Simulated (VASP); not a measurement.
# KSr3 (Pm-3m) in VASP: single point with r2SCAN

Aim: the single point of KSr3 with r2SCAN.

Everything below comes from runs of VASP 6.6.1. Logs are shortened: lines on timing, memory, paths and dates and some standing lists are left out, and cuts for length are marked.

## Step 1: The cell of the first run

The structure is cubic, space group Pm-3m (No. 221). The conventional cell has a = 6.152 Å, b = 6.152 Å, c = 6.152 Å, α = 90.00°, β = 90.00°, γ = 90.00°. Within 5.7 Å of K (site symmetry m-3m) lie 12 Sr at 4.35 Å. Within 5.7 Å of Sr (site symmetry 4/mmm) lie 4 K at 4.35 Å and 8 Sr at 4.35 Å.

## Step 2: Single point, r2SCAN

Input file POSCAR:

```
KSr3
1.0
    6.1522970000      0.0000000000      0.0000000000
    0.0000000000      6.1522970000      0.0000000000
    0.0000000000      0.0000000000      6.1522970000
K Sr
1 3
Direct
    0.0000000000      0.0000000000      0.0000000000
    0.5000000000      0.0000000000      0.5000000000
    0.0000000000      0.5000000000      0.5000000000
    0.5000000000      0.5000000000      0.0000000000
```

Input file INCAR.step1:

```
  PREC = Accurate
  ENCUT = 550
  ISMEAR = 1
  SIGMA = 0.15
  LREAL = F
  LASPH = T
  NELM = 120
  NBANDS = 28
  GGA = PE
  ALGO = Normal
  EDIFF = 1E-5
  LWAVE = T
  LCHARG = F
  GGA_COMPAT = F
```

Input file INCAR.step2:

```
  PREC = Accurate
  ENCUT = 550
  EDIFF = 1E-6
  ISMEAR = 1
  SIGMA = 0.15
  LREAL = F
  LASPH = T
  NELM = 120
  ALGO = Normal
  ISIF = 2
  LWAVE = F
  LCHARG = F
  METAGGA = R2SCAN
  LMIXTAU = T
  NBANDS = 28
  ISTART = 1
  GGA_COMPAT = F
```

Input file KPOINTS:

```
Automatic mesh
0
Gamma
  4 4 4
```

Potentials or basis: VASP PAW PBE potentials, release 64 (K_sv, Sr_sv).

Launch:

```bash
cat potpaw_PBE.64/K_sv/POTCAR potpaw_PBE.64/Sr_sv/POTCAR > POTCAR
cp INCAR.step1 INCAR
mpirun -np 1 vasp_std > vasp.out
cp INCAR.step2 INCAR
mpirun -np 1 vasp_std > vasp.out
```

OUTCAR:

```text
PREC = Accurate
   ENCUT = 550
   EDIFF = 1E-6
   ISMEAR = 1
   LREAL = F
   LASPH = T
   NELM = 120
   ISIF = 2
   METAGGA = R2SCAN
   ISTART = 1

 ion  position               nearest neighbor table
   1  0.000  0.000  0.000-   2 4.35   3 4.35   4 4.35   2 4.35   3 4.35   3 4.35   4 4.35   3 4.35
                             2 4.35   4 4.35   2 4.35   4 4.35
   2  0.500  0.000  0.500-   1 4.35   3 4.35   4 4.35   1 4.35   4 4.35   3 4.35   4 4.35   4 4.35
                             1 4.35   3 4.35   1 4.35   3 4.35
   3  0.000  0.500  0.500-   1 4.35   2 4.35   4 4.35   1 4.35   4 4.35   1 4.35   2 4.35   1 4.35
                             2 4.35   4 4.35   4 4.35   2 4.35
   4  0.500  0.500  0.000-   1 4.35   2 4.35   3 4.35   2 4.35   3 4.35   1 4.35   2 4.35   2 4.35
                             1 4.35   3 4.35   3 4.35   1 4.35

  LATTYP: Found a simple cubic cell.
 ALAT       =     6.1522970000

  Lattice vectors:

 A1 = (   6.1522970000,   0.0000000000,   0.0000000000)
 A2 = (   0.0000000000,   6.1522970000,   0.0000000000)
 A3 = (   0.0000000000,   0.0000000000,   6.1522970000)

Analysis of symmetry for initial positions (statically):
=====================================================================
 Subroutine PRICEL returns:
 Original cell was already a primitive cell.

 Routine SETGRP: Setting up the symmetry group for a
 simple cubic supercell.

 Subroutine GETGRP returns: Found 48 space group operations
 (whereof 48 operations were pure point group operations)
 out of a pool of 48 trial point group operations.

The static configuration has the point symmetry O_h .

Analysis of symmetry for dynamics (positions and initial velocities):
=====================================================================
 Subroutine PRICEL returns:
 Original cell was already a primitive cell.

 Routine SETGRP: Setting up the symmetry group for a
 simple cubic supercell.

 Subroutine GETGRP returns: Found 48 space group operations
 (whereof 48 operations were pure point group operations)
 out of a pool of 48 trial point group operations.

The dynamic configuration has the point symmetry O_h .

 Subroutine INISYM returns: Found 48 space group operations
 (whereof 48 operations are pure point group operations),
 and found     1 'primitive' translations

----------------------------------------------------------------------------------------

                                     Primitive cell

  volume of cell :     232.8691

  direct lattice vectors                    reciprocal lattice vectors
     6.152297000  0.000000000  0.000000000     0.162540918  0.000000000  0.000000000
     0.000000000  6.152297000  0.000000000     0.000000000  0.162540918  0.000000000
     0.000000000  0.000000000  6.152297000     0.000000000  0.000000000  0.162540918

  length of vectors
     6.152297000  6.152297000  6.152297000     0.162540918  0.162540918  0.162540918

  position of ions in fractional coordinates (direct lattice)
     0.000000000  0.000000000  0.000000000
     0.500000000  0.000000000  0.500000000
     0.000000000  0.500000000  0.500000000
     0.500000000  0.500000000  0.000000000

  ion indices of the primitive-cell ions
   primitive index   ion index
                 1           1
                 2           2
                 3           3
                 4           4

----------------------------------------------------------------------------------------

 KPOINTS: Automatic mesh

Automatic generation of k-mesh.
 Grid dimensions read from file:
 generate k-points for:    4    4    4

 Generating k-lattice:

  Cartesian coordinates                     Fractional coordinates (reciprocal lattice)
     0.040635229  0.000000000  0.000000000     0.250000000  0.000000000  0.000000000
     0.000000000  0.040635229  0.000000000     0.000000000  0.250000000  0.000000000
     0.000000000  0.000000000  0.040635229     0.000000000  0.000000000  0.250000000

  Length of vectors
     0.040635229  0.040635229  0.040635229

  Shift w.r.t. Gamma in fractional coordinates (k-lattice)
     0.000000000  0.000000000  0.000000000

 Subroutine IBZKPT returns following result:
 ===========================================

 Found     10 irreducible k-points:

 Following reciprocal coordinates:
            Coordinates               Weight
  0.000000  0.000000  0.000000      1.000000
  0.250000  0.000000  0.000000      6.000000
  0.500000  0.000000  0.000000      3.000000
  0.250000  0.250000  0.000000     12.000000
  0.500000  0.250000  0.000000     12.000000
  0.500000  0.500000  0.000000      3.000000
  0.250000  0.250000  0.250000      8.000000
  0.500000  0.250000  0.250000     12.000000
  0.500000  0.500000  0.250000      6.000000
  0.500000  0.500000  0.500000      1.000000
   k-points           NKPTS =     10   k-points in BZ     NKDIM =     10   number of bands    NBANDS=     28
   number of dos      NEDOS =    301   number of ions     NIONS =      4
   total plane-waves  NPLWV = 110592
   dimension x,y,z NGX =    48 NGY =   48 NGZ =   48
   dimension x,y,z NGXF=    96 NGYF=   96 NGZF=   96
   ions per type =               1   3
   NGX,Y,Z   is equivalent  to a cutoff of  12.97, 12.97, 12.97 a.u.
   NGXF,Y,Z  is equivalent  to a cutoff of  25.94, 25.94, 25.94 a.u.
 SYSTEM =  unknown system
   PREC   = accura    normal or accurate (medium, high low for compatibility)
   ISTART =      1    job   : 0-new  1-cont  2-samecut
   ICHARG =      0    charge: 1-file 2-atom 10-const
   ISPIN  =      1    spin polarized calculation?
   LNONCOLLINEAR =      F non collinear calculations
   LSORBIT =      F    spin-orbit coupling
   LASPH  =      T    aspherical Exc in radial PAW
   ENCUT  =  550.0 eV  40.42 Ry    6.36 a.u.  11.76 11.76 11.76*2*pi/ulx,y,z
   NELM   =    120;   NELMIN=  2; NELMDL=  0     # of ELM steps
   EDIFF  = 0.1E-05   stopping-criterion for ELM
   LREAL  =      F    real-space projection
   EDIFFG = 0.1E-04   stopping-criterion for IOM
   NSW    =      0    number of steps for IOM
   IBRION =     -1    ionic relax: 0-MD 1-quasi-New 2-CG
   NFREE  =      0    steps in history (QN), initial steepest desc. (CG)
   ISIF   =      2    stress and relaxation
   ISYM   =      2    0-nonsym 1-usesym 2-fastsym
   POTIM  = 0.5000    time-step for ionic-motion
   TEBEG  =    0.0;   TEEND  =   0.0 temperature during run
   PSTRESS=    0.0 pullay stress
   NELECT =      39.0000    total number of electrons
   NUPDOWN=      -1.0000    fix difference up-down
   EMIN   =  10.00;   EMAX   =-10.00  energy-range for DOS
   EFERMI =   0.00;   METHOD = LEGACY
   ISMEAR =     1;   SIGMA  =   0.15  broadening in eV -4-tet -1-fermi 0-gaus
   EFERMI_NEDOS =   21; number of points for ismear=-14 and -15
   IALGO  =     38    algorithm
   IMIX   =      4    mixing-type and parameters
     AMIX     =   0.40;   BMIX     =  1.00
     AMIX_MAG =   1.60;   BMIX_MAG =  1.00
  volume/ion in A,a.u.               =      58.22       392.87
  Fermi-wavevector in a.u.,A,eV,Ry     =   0.902386  1.705263 11.079234  0.814301
  Thomas-Fermi vector in A             =   2.025583
   LORBIT       =      0    0 simple, 1 ext, 2 COOP (PROOUT), +10 PAW based schemes
   METAGGA = R2SCAN    functional components
   LHFCALC =     F    Hartree Fock is set to
   AEXX    =    0.0000 exact exchange contribution
   IVDW    =     0    specifies the selected vdW correction
   LEPSILON=     F    determine dielectric tensor
   LRPA    =     F    only Hartree local field effects (RPA)
 non-spin polarized calculation
 Methfessel and Paxton  Order N= 1 SIGMA  =   0.15
  energy-cutoff  :      550.00
  volume of cell :      232.87
 maximum number of plane-waves:      6859
 NGX is ok and might be reduce to    48
   NGX = 23   NGY = 23   NGZ = 23

 number of electron      39.0000002 magnetization

 Free energy of the ion-electron system (eV)
  ---------------------------------------------------
  ext. energy  EPLUGINS =         0.00000000
  ---------------------------------------------------
  free energy    TOTEN  =       -50.83168424 eV

  energy without entropy =      -50.82463811  energy(sigma->0) =      -50.82933553

 E-fermi :   1.1319     XC(G=0):  -7.3731

 val. band max:        1.1011076131   @ k =   0.5000   0.2500   0.0000
 cond. band min:       1.1442268117   @ k =   0.5000   0.2500   0.2500
 fundamental gap:      0.0431191986
 Fermi energy:         1.1318689826

 k-point     1 :       0.0000    0.0000    0.0000
  band No.  band energies     occupation
      1     -37.1608      2.00000
      2     -37.1492      2.00000
      3     -37.1492      2.00000
      4     -31.6348      2.00000
      5     -18.5554      2.00000
      6     -18.5554      2.00000
[... 20 lines left out ...]
     27       4.1781      0.00000
     28       4.1781      0.00000

 k-point     2 :       0.2500    0.0000    0.0000
  band No.  band energies     occupation
      1     -37.1593      2.00000
      2     -37.1507      2.00000
      3     -37.1492      2.00000
      4     -31.6348      2.00000
      5     -18.5467      2.00000
      6     -18.5467      2.00000
[... 20 lines left out ...]
     27       3.7539     -0.00000
     28       4.2740      0.00000

 k-point     3 :       0.5000    0.0000    0.0000
  band No.  band energies     occupation
      1     -37.1569      2.00000
      2     -37.1531      2.00000
      3     -37.1492      2.00000
      4     -31.6348      2.00000
      5     -18.5344      2.00000
      6     -18.5344      2.00000
[... 20 lines left out ...]
     27       3.4619     -0.00000
     28       3.6417     -0.00000

 k-point     4 :       0.2500    0.2500    0.0000
  band No.  band energies     occupation
      1     -37.1580      2.00000
      2     -37.1511      2.00000
      3     -37.1500      2.00000
      4     -31.6348      2.00000
      5     -18.5521      2.00000
      6     -18.5382      2.00000
[... 20 lines left out ...]
     27       3.3671     -0.00000
     28       4.1216     -0.00000

 k-point     5 :       0.5000    0.2500    0.0000
  band No.  band energies     occupation
      1     -37.1558      2.00000
      2     -37.1531      2.00000
      3     -37.1503      2.00000
      4     -31.6348      2.00000
      5     -18.5492      2.00000
      6     -18.5297      2.00000
[... 20 lines left out ...]
     27       3.3736     -0.00000
     28       3.5486     -0.00000

 k-point     6 :       0.5000    0.5000    0.0000
  band No.  band energies     occupation
      1     -37.1530      2.00000
      2     -37.1530      2.00000
      3     -37.1530      2.00000
      4     -31.6348      2.00000
      5     -18.5628      2.00000
      6     -18.5156      2.00000
[... 20 lines left out ...]
     27       3.0131     -0.00000
     28       3.3878     -0.00000

 k-point     7 :       0.2500    0.2500    0.2500
  band No.  band energies     occupation
      1     -37.1569      2.00000
      2     -37.1511      2.00000
      3     -37.1511      2.00000
      4     -31.6348      2.00000
      5     -18.5583      2.00000
      6     -18.5395      2.00000
[... 20 lines left out ...]
     27       3.2200     -0.00000
     28       4.2849      0.00000

 k-point     8 :       0.5000    0.2500    0.2500
  band No.  band energies     occupation
      1     -37.1550      2.00000
      2     -37.1530      2.00000
      3     -37.1511      2.00000
      4     -31.6348      2.00000
      5     -18.5510      2.00000
      6     -18.5489      2.00000
[... 20 lines left out ...]
     27       3.5112     -0.00000
     28       3.9233     -0.00000

 k-point     9 :       0.5000    0.5000    0.2500
  band No.  band energies     occupation
      1     -37.1530      2.00000
      2     -37.1530      2.00000
      3     -37.1530      2.00000
      4     -31.6348      2.00000
      5     -18.5630      2.00000
      6     -18.5489      2.00000
[... 20 lines left out ...]
     27       3.5765     -0.00000
     28       3.7099     -0.00000

 k-point    10 :       0.5000    0.5000    0.5000
  band No.  band energies     occupation
      1     -37.1530      2.00000
      2     -37.1530      2.00000
      3     -37.1530      2.00000
      4     -31.6348      2.00000
      5     -18.5633      2.00000
      6     -18.5633      2.00000
[... 20 lines left out ...]
     27       3.4883     -0.00000
     28       3.9500     -0.00000

------------------------ aborting loop because EDIFF is reached ----------------------------------------

  FORCE on cell =-STRESS in cart. coord.  units (eV):
  Direction    XX          YY          ZZ          XY          YZ          ZX
  --------------------------------------------------------------------------------------
  -------------------------------------------------------------------------------------
  Total        0.5847034      0.5847034      0.5847034      0.0000000      0.0000000      0.0000000
  in kB        4.0228548      4.0228548      4.0228548      0.0000000      0.0000000      0.0000000
  external PRESSURE =       4.0228548 kB  Pullay stress =       0.0000000 kB

 VOLUME and BASIS-vectors are now :
 -----------------------------------------------------------------------------
  energy-cutoff  :      550.00
  volume of cell :      232.87
      direct lattice vectors                 reciprocal lattice vectors
     6.152297000  0.000000000  0.000000000     0.162540918  0.000000000  0.000000000
     0.000000000  6.152297000  0.000000000     0.000000000  0.162540918  0.000000000
     0.000000000  0.000000000  6.152297000     0.000000000  0.000000000  0.162540918

 POSITION                                       TOTAL-FORCE (eV/Angst)
 -----------------------------------------------------------------------------------
      0.00000      0.00000      0.00000         0.000000      0.000000      0.000000
      3.07615      0.00000      3.07615         0.000000      0.000000      0.000000
      0.00000      3.07615      3.07615         0.000000      0.000000      0.000000
      3.07615      3.07615      0.00000         0.000000      0.000000      0.000000
 -----------------------------------------------------------------------------------
    total drift:                                0.000000     -0.000000     -0.000000

  FREE ENERGIE OF THE ION-ELECTRON SYSTEM (eV)
  ---------------------------------------------------
  free  energy   TOTEN  =       -50.8316842412 eV

  energy  without entropy=      -50.8246381113  energy(sigma->0) =      -50.82933553
```

Run time: 7.4 min. Hardware: 1 thread of AMD EPYC, shared host; peak memory 0.36 GiB.

What came out:

| Item | Value |
| --- | --- |
| Free energy | -50.8317 eV |
| Pressure | 0.4 GPa |
| Band gap on the k mesh | zero (an odd number of electrons rules out a gap without spin polarisation) |

Levels at points of the mesh, in eV from the Fermi level:
| k point | band 17 | band 18 | band 19 | band 20 | band 21 | band 22 | band 23 | band 24 |
| --- | --- | --- | --- | --- | --- | --- | --- | --- |
| (0.00, 0.00, 0.00) | -3.50 | -0.35 | -0.20 | -0.20 | 0.82 | 0.82 | 0.82 | 1.15 |
| (0.50, 0.00, 0.00) | -2.42 | -2.07 | 0.21 | 0.59 | 0.86 | 0.86 | 1.00 | 1.00 |
| (0.50, 0.50, 0.00) | -1.32 | -1.29 | -1.29 | -0.80 | 0.91 | 1.21 | 1.40 | 1.40 |
| (0.50, 0.50, 0.50) | -0.85 | -0.85 | -0.85 | -0.35 | -0.11 | 0.16 | 0.16 | 0.16 |

Caveat: the PAW data sets were made with another functional, which shifts forces and pressure a little.

The gap in the log of VASP goes by the Fermi energy; the results here count the filled bands.